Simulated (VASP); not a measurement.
# Cu3Sn (Fm-3m) in VASP: a series of runs

Runs on Cu3Sn. Level: PBEsol. Tasks: single point.

Everything below comes from runs of VASP 6.6.1. Logs are shortened: lines on timing, memory, paths and dates and some standing lists are left out, and cuts for length are marked.

## (1) The cell of the first run

Symmetry: Fm-3m, No. 225, cubic system. Conventional cell: a = 6.166 Å, b = 6.166 Å, c = 6.166 Å, α = 90.00°, β = 90.00°, γ = 90.00°. Within 3.5 Å of Cu (site symmetry m-3m) lie 8 Cu at 2.67 Å and 6 Sn at 3.08 Å. Within 3.5 Å of Cu (site symmetry -43m) lie 4 Sn at 2.67 Å and 10 Cu at 2.67 to 3.08 Å. Sn (site symmetry m-3m) has 14 Cu at 2.67 to 3.08 Å within 3.5 Å.

## (2) Single point, PBEsol

INCAR

```
SYSTEM = Cu3Sn
  ALGO = Normal
  EDIFF = 1E-6
  ENCUT = 600
  GGA = PS
  GGA_COMPAT = .FALSE.
  ISIF = 2
  ISMEAR = -1
  LASPH = .TRUE.
  LCHARG = .FALSE.
  LREAL = .FALSE.
  LWAVE = .FALSE.
  NBANDS = 32
  NELM = 120
  PREC = Accurate
  SIGMA = 0.1
```

KPOINTS

```
k-points
0
G
  7 7 7
  0 0 0
```

POSCAR

```
Cu3Sn
1.0
    0.0000000000      3.0830250000      3.0830250000
    3.0830250000      0.0000000000      3.0830250000
    3.0830250000      3.0830250000      0.0000000000
Cu Sn
3 1
Direct
    0.5000000000      0.5000000000      0.5000000000
    0.7500000000      0.7500000000      0.7500000000
    0.2500000000      0.2500000000      0.2500000000
    0.0000000000      0.0000000000      0.0000000000
```

Potentials or basis: VASP PAW PBE potentials, release 64 (Cu, Sn_d).

The run is started by

```bash
> cat potpaw_PBE.64/Cu/POTCAR potpaw_PBE.64/Sn_d/POTCAR > POTCAR
> mpirun -np 1 vasp_std > vasp.out
```

OUTCAR:

```text
SYSTEM = Cu3Sn
   EDIFF = 1E-6
   ENCUT = 600
   GGA = PS
   ISIF = 2
   ISMEAR = -1
   LASPH = .TRUE.
   LREAL = .FALSE.
   NELM = 120
   PREC = Accurate

 ion  position               nearest neighbor table
   1  0.500  0.500  0.500-   3 2.67   2 2.67   3 2.67   2 2.67   3 2.67   3 2.67   2 2.67   2 2.67
                             4 3.08   4 3.08   4 3.08   4 3.08   4 3.08   4 3.08
   2  0.750  0.750  0.750-   1 2.67   1 2.67   4 2.67   4 2.67   1 2.67   1 2.67   4 2.67   4 2.67

   3  0.250  0.250  0.250-   4 2.67   1 2.67   4 2.67   1 2.67   4 2.67   4 2.67   1 2.67   1 2.67

   4  0.000  0.000  0.000-   2 2.67   2 2.67   3 2.67   3 2.67   2 2.67   2 2.67   3 2.67   3 2.67
                             1 3.08   1 3.08   1 3.08   1 3.08   1 3.08   1 3.08

  LATTYP: Found a face centered cubic cell.
 ALAT       =     6.1660500000

  Lattice vectors:

 A1 = (   0.0000000000,   3.0830250000,   3.0830250000)
 A2 = (   3.0830250000,   0.0000000000,   3.0830250000)
 A3 = (   3.0830250000,   3.0830250000,   0.0000000000)

Analysis of symmetry for initial positions (statically):
=====================================================================
 Subroutine PRICEL returns:
 Original cell was already a primitive cell.

 Routine SETGRP: Setting up the symmetry group for a
 face centered cubic supercell.

 Subroutine GETGRP returns: Found 48 space group operations
 (whereof 48 operations were pure point group operations)
 out of a pool of 48 trial point group operations.

The static configuration has the point symmetry O_h .

Analysis of symmetry for dynamics (positions and initial velocities):
=====================================================================
 Subroutine PRICEL returns:
 Original cell was already a primitive cell.

 Routine SETGRP: Setting up the symmetry group for a
 face centered cubic supercell.

 Subroutine GETGRP returns: Found 48 space group operations
 (whereof 48 operations were pure point group operations)
 out of a pool of 48 trial point group operations.

The dynamic configuration has the point symmetry O_h .

 Subroutine INISYM returns: Found 48 space group operations
 (whereof 48 operations are pure point group operations),
 and found     1 'primitive' translations

----------------------------------------------------------------------------------------

                                     Primitive cell

  volume of cell :      58.6086

  direct lattice vectors                    reciprocal lattice vectors
     0.000000000  3.083025000  3.083025000    -0.162178380  0.162178380  0.162178380
     3.083025000  0.000000000  3.083025000     0.162178380 -0.162178380  0.162178380
     3.083025000  3.083025000  0.000000000     0.162178380  0.162178380 -0.162178380

  length of vectors
     4.360055768  4.360055768  4.360055768     0.280901194  0.280901194  0.280901194

  position of ions in fractional coordinates (direct lattice)
     0.500000000  0.500000000  0.500000000
     0.750000000  0.750000000  0.750000000
     0.250000000  0.250000000  0.250000000
     0.000000000  0.000000000  0.000000000

  ion indices of the primitive-cell ions
   primitive index   ion index
                 1           1
                 2           2
                 3           3
                 4           4

----------------------------------------------------------------------------------------

 KPOINTS: k-points

Automatic generation of k-mesh.
 Grid dimensions read from file:
 generate k-points for:    7    7    7

 Generating k-lattice:

  Cartesian coordinates                     Fractional coordinates (reciprocal lattice)
    -0.023168340  0.023168340  0.023168340     0.142857143  0.000000000  0.000000000
     0.023168340 -0.023168340  0.023168340     0.000000000  0.142857143  0.000000000
     0.023168340  0.023168340 -0.023168340     0.000000000  0.000000000  0.142857143

  Length of vectors
     0.040128742  0.040128742  0.040128742

  Shift w.r.t. Gamma in fractional coordinates (k-lattice)
     0.000000000  0.000000000  0.000000000

 Subroutine IBZKPT returns following result:
 ===========================================

 Found     20 irreducible k-points:

 Following reciprocal coordinates:
            Coordinates               Weight
  0.000000  0.000000  0.000000      1.000000
  0.142857  0.000000  0.000000      8.000000
  0.285714  0.000000  0.000000      8.000000
  0.428571  0.000000  0.000000      8.000000
  0.142857  0.142857  0.000000      6.000000
  0.285714  0.142857  0.000000     24.000000
[... 12 lines left out ...]
 -0.428571  0.428571  0.142857     24.000000
 -0.285714  0.428571  0.142857     24.000000
   k-points           NKPTS =     20   k-points in BZ     NKDIM =     20   number of bands    NBANDS=     32
   number of dos      NEDOS =    301   number of ions     NIONS =      4
   total plane-waves  NPLWV =  46656
   dimension x,y,z NGX =    36 NGY =   36 NGZ =   36
   dimension x,y,z NGXF=    72 NGYF=   72 NGZF=   72
   ions per type =               3   1
   NGX,Y,Z   is equivalent  to a cutoff of  13.73, 13.73, 13.73 a.u.
   NGXF,Y,Z  is equivalent  to a cutoff of  27.45, 27.45, 27.45 a.u.
 SYSTEM =  Cu3Sn
   PREC   = accura    normal or accurate (medium, high low for compatibility)
   ISTART =      0    job   : 0-new  1-cont  2-samecut
   ICHARG =      2    charge: 1-file 2-atom 10-const
   ISPIN  =      1    spin polarized calculation?
   LNONCOLLINEAR =      F non collinear calculations
   LSORBIT =      F    spin-orbit coupling
   LASPH  =      T    aspherical Exc in radial PAW
   ENCUT  =  600.0 eV  44.10 Ry    6.64 a.u.   8.71  8.71  8.71*2*pi/ulx,y,z
   NELM   =    120;   NELMIN=  2; NELMDL= -5     # of ELM steps
   EDIFF  = 0.1E-05   stopping-criterion for ELM
   LREAL  =      F    real-space projection
   EDIFFG = 0.1E-04   stopping-criterion for IOM
   NSW    =      0    number of steps for IOM
   IBRION =     -1    ionic relax: 0-MD 1-quasi-New 2-CG
   NFREE  =      0    steps in history (QN), initial steepest desc. (CG)
   ISIF   =      2    stress and relaxation
   ISYM   =      2    0-nonsym 1-usesym 2-fastsym
   POTIM  = 0.5000    time-step for ionic-motion
   TEBEG  =    0.0;   TEEND  =   0.0 temperature during run
   PSTRESS=    0.0 pullay stress
   NELECT =      47.0000    total number of electrons
   NUPDOWN=      -1.0000    fix difference up-down
   EMIN   =  10.00;   EMAX   =-10.00  energy-range for DOS
   EFERMI =   0.00;   METHOD = LEGACY
   ISMEAR =    -1;   SIGMA  =   0.10  broadening in eV -4-tet -1-fermi 0-gaus
   EFERMI_NEDOS =   21; number of points for ismear=-14 and -15
   IALGO  =     38    algorithm
   IMIX   =      4    mixing-type and parameters
     AMIX     =   0.40;   BMIX     =  1.00
     AMIX_MAG =   1.60;   BMIX_MAG =  1.00
  volume/ion in A,a.u.               =      14.65        98.88
  Fermi-wavevector in a.u.,A,eV,Ry     =   1.520969  2.874215 31.474999  2.313347
  Thomas-Fermi vector in A             =   2.629748
   LORBIT       =      0    0 simple, 1 ext, 2 COOP (PROOUT), +10 PAW based schemes
   GGA     = PS    functional components
   LHFCALC =     F    Hartree Fock is set to
   AEXX    =    0.0000 exact exchange contribution
   IVDW    =     0    specifies the selected vdW correction
   LEPSILON=     F    determine dielectric tensor
   LRPA    =     F    only Hartree local field effects (RPA)
 non-spin polarized calculation
  energy-cutoff  :      600.00
  volume of cell :       58.61
 maximum number of plane-waves:      1980
   NGX = 17   NGY = 17   NGZ = 17

 number of electron      47.0000021 magnetization

 Free energy of the ion-electron system (eV)
  ---------------------------------------------------
  ext. energy  EPLUGINS =         0.00000000
  ---------------------------------------------------
  free energy    TOTEN  =       -16.96340834 eV

  energy without entropy =      -16.92736239  energy(sigma->0) =      -16.94538536

 E-fermi :   8.7793     XC(G=0): -12.2850

 val. band max:        8.7053076705   @ k =   0.1429   0.0000   0.0000
 cond. band min:       8.8487000334   @ k =   0.2857   0.1429   0.0000
 fundamental gap:      0.1433923629
 Fermi energy:         8.7792879580

 k-point     1 :       0.0000    0.0000    0.0000
  band No.  band energies     occupation
      1     -12.8082      2.00000
      2     -12.8082      2.00000
      3     -12.8082      2.00000
      4     -12.7602      2.00000
      5     -12.7602      2.00000
      6      -2.5065      2.00000
[... 24 lines left out ...]
     31      13.8667      0.00000
     32      13.8667      0.00000

 k-point     2 :       0.1429    0.0000    0.0000
  band No.  band energies     occupation
      1     -12.8082      2.00000
      2     -12.8066      2.00000
      3     -12.8066      2.00000
      4     -12.7597      2.00000
      5     -12.7597      2.00000
      6      -2.2676      2.00000
[... 24 lines left out ...]
     31      13.8712      0.00000
     32      15.4875      0.00000

 k-point     3 :       0.2857    0.0000    0.0000
  band No.  band energies     occupation
      1     -12.8082      2.00000
      2     -12.8032      2.00000
      3     -12.8032      2.00000
      4     -12.7583      2.00000
      5     -12.7583      2.00000
      6      -1.5789      2.00000
[... 24 lines left out ...]
     31      15.2897      0.00000
     32      19.1312      0.00000

 k-point     4 :       0.4286    0.0000    0.0000
  band No.  band energies     occupation
      1     -12.8082      2.00000
      2     -12.8008      2.00000
      3     -12.8008      2.00000
      4     -12.7568      2.00000
      5     -12.7568      2.00000
      6      -0.6323      2.00000
[... 514 lines left out ...]
     31      17.8373      0.00000
     32      20.4953      0.00000

 k-point    19 :      -0.4286    0.4286    0.1429
  band No.  band energies     occupation
      1     -12.8138      2.00000
      2     -12.7965      2.00000
      3     -12.7914      2.00000
      4     -12.7656      2.00000
      5     -12.7519      2.00000
      6       0.0895      2.00000
[... 24 lines left out ...]
     31      19.5141      0.00000
     32      20.2710      0.00000

 k-point    20 :      -0.2857    0.4286    0.1429
  band No.  band energies     occupation
      1     -12.8080      2.00000
      2     -12.8018      2.00000
      3     -12.7915      2.00000
      4     -12.7635      2.00000
      5     -12.7535      2.00000
      6       0.2907      2.00000
[... 24 lines left out ...]
     31      18.9865      0.00000
     32      20.6046      0.00000

------------------------ aborting loop because EDIFF is reached ----------------------------------------

  FORCE on cell =-STRESS in cart. coord.  units (eV):
  Direction    XX          YY          ZZ          XY          YZ          ZX
  --------------------------------------------------------------------------------------
  -------------------------------------------------------------------------------------
  Total       -2.0176503     -2.0176503     -2.0176503     -0.0000000      0.0000000      0.0000000
  in kB      -55.1563267    -55.1563267    -55.1563267     -0.0000000      0.0000000      0.0000000
  external PRESSURE =     -55.1563267 kB  Pullay stress =       0.0000000 kB

 VOLUME and BASIS-vectors are now :
 -----------------------------------------------------------------------------
  energy-cutoff  :      600.00
  volume of cell :       58.61
      direct lattice vectors                 reciprocal lattice vectors
     0.000000000  3.083025000  3.083025000    -0.162178380  0.162178380  0.162178380
     3.083025000  0.000000000  3.083025000     0.162178380 -0.162178380  0.162178380
     3.083025000  3.083025000  0.000000000     0.162178380  0.162178380 -0.162178380

 POSITION                                       TOTAL-FORCE (eV/Angst)
 -----------------------------------------------------------------------------------
      3.08303      3.08303      3.08303        -0.000000     -0.000000     -0.000000
      4.62454      4.62454      4.62454         0.000000      0.000000      0.000000
      1.54151      1.54151      1.54151        -0.000000     -0.000000     -0.000000
      0.00000      0.00000      0.00000        -0.000000     -0.000000     -0.000000
 -----------------------------------------------------------------------------------
    total drift:                                0.000000      0.000000      0.000000

  FREE ENERGIE OF THE ION-ELECTRON SYSTEM (eV)
  ---------------------------------------------------
  free  energy   TOTEN  =       -16.9634083364 eV

  energy  without entropy=      -16.9273623865  energy(sigma->0) =      -16.94538536
```

It took 51 s on 1 thread of Intel Xeon 6975P-C, shared host; peak memory 0.23 GiB.

Results:

| Property | Result |
| --- | --- |
| Free energy | -16.9634 eV |
| Pressure | -5.5 GPa |

Caveat: the PAW data sets were made with another functional, which shifts forces and pressure a little; spin-orbit coupling is left out, which moves the levels of the heavy elements.

## (3) Single point, PBEsol

INCAR

```
PREC = Accurate ; ENCUT = 600
EDIFF = 1E-6 ; ISMEAR = -1
SIGMA = 0.1 ; LREAL = F
LASPH = T ; NELM = 120
ALGO = Normal ; ISIF = 2
LWAVE = F ; LCHARG = F
GGA = PS ; NBANDS = 32
GGA_COMPAT = F
```

KPOINTS

```
Automatic mesh
0
Gamma
  7 7 7
```

POSCAR is that of step 2.

Potentials or basis: VASP PAW PBE potentials, release 64 (Cu, Sn_d).

The run is started by

```bash
> cat potpaw_PBE.64/Cu/POTCAR potpaw_PBE.64/Sn_d/POTCAR > POTCAR
> mpirun -np 1 vasp_std > vasp.out
```

OUTCAR:

```text
PREC = Accurate
   ENCUT = 600
   EDIFF = 1E-6
   ISMEAR = -1
   LREAL = F
   LASPH = T
   NELM = 120
   ISIF = 2
   GGA = PS

 ion  position               nearest neighbor table
   1  0.500  0.500  0.500-   3 2.67   2 2.67   3 2.67   2 2.67   3 2.67   3 2.67   2 2.67   2 2.67
                             4 3.08   4 3.08   4 3.08   4 3.08   4 3.08   4 3.08
   2  0.750  0.750  0.750-   1 2.67   1 2.67   4 2.67   4 2.67   1 2.67   1 2.67   4 2.67   4 2.67

   3  0.250  0.250  0.250-   4 2.67   1 2.67   4 2.67   1 2.67   4 2.67   4 2.67   1 2.67   1 2.67

   4  0.000  0.000  0.000-   2 2.67   2 2.67   3 2.67   3 2.67   2 2.67   2 2.67   3 2.67   3 2.67
                             1 3.08   1 3.08   1 3.08   1 3.08   1 3.08   1 3.08

  LATTYP: Found a face centered cubic cell.
 ALAT       =     6.1660500000

  Lattice vectors:

 A1 = (   0.0000000000,   3.0830250000,   3.0830250000)
 A2 = (   3.0830250000,   0.0000000000,   3.0830250000)
 A3 = (   3.0830250000,   3.0830250000,   0.0000000000)

Analysis of symmetry for initial positions (statically):
=====================================================================
 Subroutine PRICEL returns:
 Original cell was already a primitive cell.

 Routine SETGRP: Setting up the symmetry group for a
 face centered cubic supercell.

 Subroutine GETGRP returns: Found 48 space group operations
 (whereof 48 operations were pure point group operations)
 out of a pool of 48 trial point group operations.

The static configuration has the point symmetry O_h .

Analysis of symmetry for dynamics (positions and initial velocities):
=====================================================================
 Subroutine PRICEL returns:
 Original cell was already a primitive cell.

 Routine SETGRP: Setting up the symmetry group for a
 face centered cubic supercell.

 Subroutine GETGRP returns: Found 48 space group operations
 (whereof 48 operations were pure point group operations)
 out of a pool of 48 trial point group operations.

[... 117 lines left out ...]
   IMIX   =      4    mixing-type and parameters
     AMIX     =   0.40;   BMIX     =  1.00
     AMIX_MAG =   1.60;   BMIX_MAG =  1.00
  volume/ion in A,a.u.               =      14.65        98.88
  Fermi-wavevector in a.u.,A,eV,Ry     =   1.520969  2.874215 31.474999  2.313347
  Thomas-Fermi vector in A             =   2.629748
   LORBIT       =      0    0 simple, 1 ext, 2 COOP (PROOUT), +10 PAW based schemes
   GGA     = PS    functional components
   LHFCALC =     F    Hartree Fock is set to
   AEXX    =    0.0000 exact exchange contribution
   IVDW    =     0    specifies the selected vdW correction
   LEPSILON=     F    determine dielectric tensor
   LRPA    =     F    only Hartree local field effects (RPA)
 non-spin polarized calculation
  energy-cutoff  :      600.00
  volume of cell :       58.61
 maximum number of plane-waves:      1980
   NGX = 17   NGY = 17   NGZ = 17

 number of electron      47.0000021 magnetization

 Free energy of the ion-electron system (eV)
  ---------------------------------------------------
  ext. energy  EPLUGINS =         0.00000000
  ---------------------------------------------------
  free energy    TOTEN  =       -16.96340834 eV

  energy without entropy =      -16.92736239  energy(sigma->0) =      -16.94538536

 E-fermi :   8.7793     XC(G=0): -12.2850

 val. band max:        8.7053076705   @ k =   0.1429   0.0000   0.0000
 cond. band min:       8.8487000334   @ k =   0.2857   0.1429   0.0000
 fundamental gap:      0.1433923629
 Fermi energy:         8.7792879580

 k-point     1 :       0.0000    0.0000    0.0000
  band No.  band energies     occupation
      1     -12.8082      2.00000
      2     -12.8082      2.00000
      3     -12.8082      2.00000
      4     -12.7602      2.00000
      5     -12.7602      2.00000
      6      -2.5065      2.00000
[... 689 lines left out ...]
     31      18.9865      0.00000
     32      20.6046      0.00000

------------------------ aborting loop because EDIFF is reached ----------------------------------------

  FORCE on cell =-STRESS in cart. coord.  units (eV):
  Direction    XX          YY          ZZ          XY          YZ          ZX
  --------------------------------------------------------------------------------------
  -------------------------------------------------------------------------------------
  Total       -2.0176503     -2.0176503     -2.0176503     -0.0000000      0.0000000      0.0000000
  in kB      -55.1563267    -55.1563267    -55.1563267     -0.0000000      0.0000000      0.0000000
  external PRESSURE =     -55.1563267 kB  Pullay stress =       0.0000000 kB

 VOLUME and BASIS-vectors are now :
 -----------------------------------------------------------------------------
  energy-cutoff  :      600.00
  volume of cell :       58.61
      direct lattice vectors                 reciprocal lattice vectors
     0.000000000  3.083025000  3.083025000    -0.162178380  0.162178380  0.162178380
     3.083025000  0.000000000  3.083025000     0.162178380 -0.162178380  0.162178380
     3.083025000  3.083025000  0.000000000     0.162178380  0.162178380 -0.162178380

 POSITION                                       TOTAL-FORCE (eV/Angst)
 -----------------------------------------------------------------------------------
      3.08303      3.08303      3.08303        -0.000000     -0.000000     -0.000000
      4.62454      4.62454      4.62454         0.000000      0.000000      0.000000
      1.54151      1.54151      1.54151        -0.000000     -0.000000     -0.000000
      0.00000      0.00000      0.00000        -0.000000     -0.000000     -0.000000
 -----------------------------------------------------------------------------------
    total drift:                                0.000000      0.000000      0.000000

  FREE ENERGIE OF THE ION-ELECTRON SYSTEM (eV)
  ---------------------------------------------------
  free  energy   TOTEN  =       -16.9634083364 eV

  energy  without entropy=      -16.9273623865  energy(sigma->0) =      -16.94538536
```

Wall time 49 s (1 thread of Intel Xeon 6975P-C, shared host); peak memory 0.23 GiB.

What came out:

```
Free energy : -16.9634 eV
Pressure    : -5.5 GPa
```

Caveat: the PAW data sets were made with another functional, which shifts forces and pressure a little; spin-orbit coupling is left out, which moves the levels of the heavy elements.
